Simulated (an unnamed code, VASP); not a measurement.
## Cross-check of HfS2 between VASP and the unnamed code

One calculation is typed for both programs; each brings its own data sets. How far apart do they land? The cell is taken from a series of runs on this material, whose earlier steps may have relaxed, scaled, displaced or heated it; both programs get it as it stands.

Method: plane waves, with VASP 6.6.1 beside it; PBE with D3(BJ), in the unnamed code.

## Step 1: The structure

It takes space group P-3m1 (No. 164, trigonal). The conventional cell has a = 3.750 Å, b = 3.750 Å, c = 5.670 Å, α = 90.00°, β = 90.00°, γ = 120.00°. Nearest to S lie 3 Hf at 2.57 Å. Hf has 6 S at 2.57 Å nearest. Farther neighbours and most contacts between anions are not listed.

## Step 2: VASP: zone-centre phonons, PBE with D3(BJ)

Second derivatives magnify differences that forces hide, and they need a tight electronic threshold.

Lines of VASP's logs that name or quote its potential files are left out.

File INCAR:

```
SYSTEM = HfS2
PREC = Accurate
ENCUT = 500
EDIFF = 1E-08
NELM = 120
ISMEAR = 0
SIGMA = 0.01
LREAL = .FALSE.
ALGO = Normal
GGA = PE
IVDW = 12
NBANDS = 17
LASPH = .TRUE.
LORBIT = 11
LWAVE = .FALSE.
LCHARG = .FALSE.
ISIF = 2
IBRION = 6
NFREE = 2
POTIM = 0.015
NSW = 1
GGA_COMPAT = .FALSE.
EFERMI = MIDGAP
KPAR = 2
```

File POSCAR:

```
HfS2
1.0
    3.7499039172      0.0000000000      0.0000000000
   -1.8749519586      3.2475120541      0.0000000000
    0.0000000000      0.0000000000      5.6701727292
S Hf
2 1
Direct
    0.6666666667      0.3333333333      0.7550054658
    0.3333333333      0.6666666667      0.2449945342
    0.0000000000      0.0000000000      0.0000000000
```

File KPOINTS:

```
Automatic mesh
0
Gamma
12 12 8
0 0 0
```

Potentials, in the order of the species: S and Hf_pv (PBE family, release 64).

Run with:

```console
mpirun -np 2 vasp_std
```

Numbers of over 12 decimals in the logs are rounded to 6 here.

What it wrote:

```text
[banner, memory and clock lines left out]
running    2 mpi-ranks, on    1 nodes
 distrk:  each k-point on    1 cores,    2 groups
 distr:  one band on    1 cores,    1 groups

 POSCAR found type information on POSCAR S Hf
 POSCAR found :  2 types and       3 ions
 LDA part: xc-table for (Slater+PW92), standard interpolation
 POSCAR, INCAR and KPOINTS ok, starting setup
 FFT: planning ... GRIDC
 FFT: planning ... GRID_SOFT
 FFT: planning ... GRID
 WAVECAR not read
 entering main loop
       N       E                     dE             d eps       ncg     rms          rms(c)
DAV:   1     0.902327566441E+02    0.90233E+02   -0.10790E+04  4470   0.111E+03
DAV:   2    -0.195903556990E+02   -0.10982E+03   -0.10734E+03  5903   0.236E+02
DAV:   3    -0.247825297919E+02   -0.51922E+01   -0.51787E+01  5980   0.458E+01
DAV:   4    -0.248435827499E+02   -0.61053E-01   -0.61023E-01  6233   0.576E+00
DAV:   5    -0.248448634516E+02   -0.12807E-02   -0.12805E-02  6342   0.770E-01    0.450E+01
DAV:   6    -0.229127784169E+02    0.19321E+01   -0.53667E+00  5104   0.110E+01    0.345E+01
DAV:   7    -0.228684836844E+02    0.44295E-01   -0.15210E+00  6099   0.704E+00    0.576E+00
DAV:   8    -0.228225381392E+02    0.45946E-01   -0.27544E-01  5293   0.276E+00    0.134E+00
DAV:   9    -0.228195777442E+02    0.29604E-02   -0.22408E-02  5837   0.919E-01    0.672E-01
DAV:  10    -0.228196410940E+02   -0.63350E-04   -0.31698E-03  5911   0.302E-01    0.300E-01
DAV:  11    -0.228196859306E+02   -0.44837E-04   -0.94679E-05  5797   0.749E-02    0.989E-02
DAV:  12    -0.228196933257E+02   -0.73951E-05   -0.18893E-05  5658   0.232E-02    0.137E-02
DAV:  13    -0.228196958488E+02   -0.25231E-05   -0.77743E-06  5472   0.144E-02    0.807E-03
DAV:  14    -0.228196959174E+02   -0.68629E-07   -0.80202E-07  6063   0.522E-03    0.437E-03
DAV:  15    -0.228196959640E+02   -0.46609E-07   -0.74049E-08  5718   0.167E-03    0.845E-04
DAV:  16    -0.228196959852E+02   -0.21131E-07   -0.34375E-08  5918   0.996E-04    0.679E-04
DAV:  17    -0.228196959853E+02   -0.13915E-09   -0.40182E-09  3381   0.379E-04
   1 F= -.23776665E+02 E0= -.23776665E+02  d E =0.000000E+00
[... from here on, the cycles between the ionic steps are left out ...]
   2 F= -.23776151E+02 E0= -.23776151E+02  d E =0.000000E+00
   3 F= -.23776151E+02 E0= -.23776151E+02  d E =0.000000E+00
   4 F= -.23776641E+02 E0= -.23776641E+02  d E =0.000000E+00
   5 F= -.23774682E+02 E0= -.23774682E+02  d E =0.000000E+00
   6 F= -.23776308E+02 E0= -.23776308E+02  d E =0.000000E+00
   7 F= -.23776308E+02 E0= -.23776308E+02  d E =0.000000E+00
   8 F= -.23775186E+02 E0= -.23775186E+02  d E =0.000000E+00
 Finite differences progress:
  Degree of freedom:   4/  4
  Displacement:        1/  2
  Total:               7/  8
 bond charge predicted
       N       E                     dE             d eps       ncg     rms          rms(c)
DAV:   1    -0.228055786936E+02    0.12637E-01   -0.25322E+00  4456   0.122E+01    0.839E-01
DAV:   2    -0.228182367293E+02   -0.12658E-01   -0.14810E-01  5271   0.263E+00    0.371E-01
DAV:   3    -0.228183112728E+02   -0.74544E-04   -0.22477E-03  6035   0.390E-01    0.216E-01
DAV:   4    -0.228182251336E+02    0.86139E-04   -0.26854E-04  6129   0.961E-02    0.126E-01
DAV:   5    -0.228182120072E+02    0.13126E-04   -0.12003E-04  5620   0.756E-02    0.681E-02
DAV:   6    -0.228182146288E+02   -0.26217E-05   -0.96054E-06  6051   0.229E-02    0.405E-02
DAV:   7    -0.228182158584E+02   -0.12296E-05   -0.12658E-05  4905   0.183E-02    0.165E-02
DAV:   8    -0.228182154213E+02    0.43718E-06   -0.16548E-06  5004   0.730E-03    0.861E-03
DAV:   9    -0.228182154368E+02   -0.15497E-07   -0.48211E-07  5215   0.354E-03    0.259E-03
DAV:  10    -0.228182154490E+02   -0.12223E-07   -0.15805E-08  4622   0.744E-04    0.256E-03
DAV:  11    -0.228182154451E+02    0.38335E-08   -0.16567E-08  4150   0.747E-04
   9 F= -.23775186E+02 E0= -.23775186E+02  d E =0.000000E+00
 Finite differences progress:
  Degree of freedom:   4/  4
  Displacement:        2/  2
  Total:               8/  8
```

OUTCAR, selected parts (step 2):

```text
ion  position               nearest neighbor table
   1  0.667  0.333  0.755-   3 2.57   3 2.57   3 2.57
   2  0.333  0.667  0.245-   3 2.57   3 2.57   3 2.57
   3  0.000  0.000  0.000-   1 2.57   2 2.57   1 2.57   2 2.57   1 2.57   2 2.57

  LATTYP: Found a hexagonal cell.
 ALAT       =     3.7499039172
 C/A-ratio  =     1.5120848039

 Subroutine GETGRP returns: Found 12 space group operations
 (whereof 12 operations were pure point group operations)

The static configuration has the point symmetry D_3d.

 Found    131 irreducible k-points:

   k-points           NKPTS =    131   k-points in BZ     NKDIM =    131   number of bands    NBANDS=     17

   dimension x,y,z NGX =    28 NGY =   28 NGZ =   42
   dimension x,y,z NGXF=    56 NGYF=   56 NGZF=   84

   ENCUT  =  500.0 eV  36.75 Ry    6.06 a.u.   6.84  6.84 10.34*2*pi/ulx,y,z

   NELECT =      22.0000    total number of electrons

 k-points in reciprocal lattice and weights: Automatic mesh
   0.00000000  0.00000000  0.00000000       0.001
   0.08333333  0.00000000  0.00000000       0.005
   0.16666667  0.00000000  0.00000000       0.005
   0.25000000  0.00000000  0.00000000       0.005
   0.33333333 -0.00000000  0.00000000       0.005
   0.41666667  0.00000000  0.00000000       0.005
   0.50000000  0.00000000  0.00000000       0.003
   0.08333333  0.08333333  0.00000000       0.005
   0.16666667  0.08333333  0.00000000       0.010
[...]
0.33333333  0.25000000  0.50000000       0.010
   0.33333333  0.33333333  0.50000000       0.002

 Edisp (eV)   -0.95697

 average (electrostatic) potential at core
       1 -87.3969       2 -87.3339       3 -39.7182

 E-fermi :   3.8733

 k-point     1 :       0.0000    0.0000    0.0000
  band No.  band energies     occupation
    ...
      7       0.1364      2.00000
      8       0.1364      2.00000
      9       2.8523      2.00000
     10       2.8523      2.00000
     11       3.3367      2.00000
     12       4.9543      0.00000
     13       4.9543      0.00000
     14       5.7751      0.00000
     15       8.4083      0.00000
     16       8.4083      0.00000
    ...

 k-point     2 :       0.0833    0.0000    0.0000
  band No.  band energies     occupation
    ...
      7       0.0894      2.00000
      8       0.1801      2.00000
      9       2.3681      2.00000
     10       2.6674      2.00000
     11       3.3121      2.00000
     12       5.0074      0.00000
     13       5.1749      0.00000
     14       5.9037      0.00000
     15       8.0209      0.00000
     16       8.3811      0.00000
    ...

 k-point     3 :       0.1667    0.0000    0.0000
  band No.  band energies     occupation
    ...
      7      -0.0055      2.00000
      8       0.2970      2.00000
      9       1.4051      2.00000
     10       2.2922      2.00000
     11       3.1433      2.00000
     12       4.9301      0.00000
     13       5.6311      0.00000
     14       6.1947      0.00000
     15       7.9909      0.00000
     16       8.3882      0.00000
    ...

 Edisp (eV)   -0.95697

  Total      -2.76269    -2.76269    -0.20535     0.00000     0.00000     0.00000
  in kB     -64.10255   -64.10255    -4.76467     0.00000     0.00000     0.00000
  external pressure =      -44.32 kB  Pullay stress =        0.00 kB

  energy-cutoff  :      500.00
  volume of cell :       69.05
      direct lattice vectors                 reciprocal lattice vectors
     3.749903917  0.000000000  0.000000000     0.266673499  0.153964017  0.000000000
    -1.874951959  3.247512054  0.000000000     0.000000000  0.307928033  0.000000000
     0.000000000  0.000000000  5.670172729     0.000000000  0.000000000  0.176361470

 POSITION                                       TOTAL-FORCE (eV/Angst)
 -----------------------------------------------------------------------------------
      1.87495      1.08250      4.28101         0.000000     -0.000000     -0.033910
     -0.00000      2.16501      1.38916        -0.000000     -0.000000     -0.163235
      0.00000      0.00000     -0.01500         0.000000      0.000000      0.197146
 -----------------------------------------------------------------------------------
    total drift:                                0.000000     -0.000000      0.000106

  FREE ENERGIE OF THE ION-ELECTRON SYSTEM (eV)
  ---------------------------------------------------
  free  energy   TOTEN  =       -23.7751857339 eV

  energy  without entropy=      -23.7751857339  energy(sigma->0) =      -23.77518573

 Eigenvectors and eigenvalues of the dynamical matrix
 ----------------------------------------------------

   1 f  =    9.262470 THz    58.197814 2PiTHz  308.962737 cm-1    38.306480 meV
             X         Y         Z           dx          dy          dz
      1.874952  1.082504  4.281011     0.000000    0.000000    0.707107
     -0.000000  2.165008  1.389161     0.000000   -0.000000   -0.707107
      0.000000  0.000000  0.000000    -0.000000   -0.000000   -0.000000

   2 f  =    8.250832 THz    51.841504 2PiTHz  275.218119 cm-1    34.122683 meV
             X         Y         Z           dx          dy          dz
      1.874952  1.082504  4.281011    -0.000000    0.000000   -0.606481
     -0.000000  2.165008  1.389161    -0.000000    0.000000   -0.606481
      0.000000  0.000000  0.000000    -0.000000   -0.000000    0.514162

   3 f  =    7.593237 THz    47.709714 2PiTHz  253.283116 cm-1    31.403090 meV
             X         Y         Z           dx          dy          dz
      1.874952  1.082504  4.281011    -0.000001   -0.707107    0.000000
     -0.000000  2.165008  1.389161     0.000001    0.707107   -0.000000
      0.000000  0.000000  0.000000     0.000000   -0.000000   -0.000000

   4 f  =    7.593237 THz    47.709714 2PiTHz  253.283116 cm-1    31.403090 meV
             X         Y         Z           dx          dy          dz
      1.874952  1.082504  4.281011    -0.707107    0.000001    0.000000
     -0.000000  2.165008  1.389161     0.707107   -0.000001   -0.000000
      0.000000  0.000000  0.000000     0.000000    0.000000    0.000000

   5 f  =    4.044384 THz    25.411617 2PiTHz  134.906143 cm-1    16.726223 meV
             X         Y         Z           dx          dy          dz
      1.874952  1.082504  4.281011     0.000000    0.606112   -0.000000
     -0.000000  2.165008  1.389161     0.000000    0.606112   -0.000000
      0.000000  0.000000  0.000000     0.000000   -0.515029   -0.000000

   6 f  =    4.044384 THz    25.411617 2PiTHz  134.906143 cm-1    16.726223 meV
             X         Y         Z           dx          dy          dz
      1.874952  1.082504  4.281011     0.606112   -0.000000   -0.000000
     -0.000000  2.165008  1.389161     0.606112    0.000000    0.000000
      0.000000  0.000000  0.000000    -0.515029    0.000000    0.000000

   7 f/i=    0.000313 THz     0.001966 2PiTHz    0.010435 cm-1     0.001294 meV
             X         Y         Z           dx          dy          dz
      1.874952  1.082504  4.281011     0.000000    0.000000    0.363567
     -0.000000  2.165008  1.389161     0.000000    0.000000    0.363567
      0.000000  0.000000  0.000000     0.000000    0.000000    0.857693

   8 f/i=    0.004246 THz     0.026680 2PiTHz    0.141637 cm-1     0.017561 meV
             X         Y         Z           dx          dy          dz
      1.874952  1.082504  4.281011    -0.363331   -0.024867    0.000000
     -0.000000  2.165008  1.389161    -0.363331   -0.024867    0.000000
      0.000000  0.000000  0.000000    -0.855172   -0.058529    0.000000

   9 f/i=    0.004246 THz     0.026680 2PiTHz    0.141637 cm-1     0.017561 meV
             X         Y         Z           dx          dy          dz
      1.874952  1.082504  4.281011    -0.024867    0.363331   -0.000000
     -0.000000  2.165008  1.389161    -0.024867    0.363331   -0.000000
      0.000000  0.000000  0.000000    -0.058529    0.855172   -0.000000

 ELASTIC MODULI CONTR FROM IONIC RELAXATION (kBar)
 Direction    XX          YY          ZZ          XY          YZ          ZX
 --------------------------------------------------------------------------------
 XX        -422.9372   -329.0430   -521.7655     -0.0000    169.4585      0.0000
 YY        -329.0430   -422.9372   -521.7655     -0.0000   -169.4585      0.0000
 ZZ        -521.7655   -521.7655   -724.0596     -0.0000     -0.0000      0.0000
 XY          -0.0000     -0.0000     -0.0000    -46.9471      0.0000    169.4585
 YZ         169.4585   -169.4585     -0.0000      0.0000   -611.6707     -0.0000
 ZX           0.0000      0.0000      0.0000    169.4585     -0.0000   -611.6702
 --------------------------------------------------------------------------------

 total charge
# of ion       s       p       d       tot
------------------------------------------
    1        1.339   2.424   0.000   3.762
    2        1.339   2.424   0.000   3.762
    3        0.303   6.483   1.376   8.162
--------------------------------------------------
tot          2.981  11.330   1.376  15.686

[... 3 further parts left out ...]
```

CONTCAR:

```
HfS2
   1.00000000000000
     3.7499039172000002    0.0000000000000000    0.0000000000000000
    -1.8749519586000001    3.2475120541000000    0.0000000000000000
     0.0000000000000000    0.0000000000000000    5.6701727291999999
  S               Hf
     2     1
Direct
     0.6666666667000030    0.3333333332999970    0.7550054657999965
     0.3333333332999970    0.6666666667000030    0.2449945342000035
     0.0000000000000000    0.0000000000000000   -0.0026454220561490
```

The last energy, forces, stress and levels in OUTCAR belong to the last displaced cell, not to the cell of POSCAR. Harder data sets than Hf_pv exist (the GW ones), and pressures, volumes and forces can shift noticeably with them.

Levels, forces or a CONTCAR printed for this step are those of its last displaced cell, not of the structure at rest.

(Continued in part 2 of 2.)

[Lines on the potential files, build, host, timing and source positions are cut from VASP's logs without a mark.]

[Logs are printed without paths, hosts, clocks, repeated set-up lines and the standing remarks that a program may print on its own settings, such as how far it seeks lower states.]

[Hosts, paths, dates, database ids (printed as entryN), source tags and the programs' standing remarks are cut or masked in the printed files.]

[VASP runs that did not converge can be left out without a line of their own.]
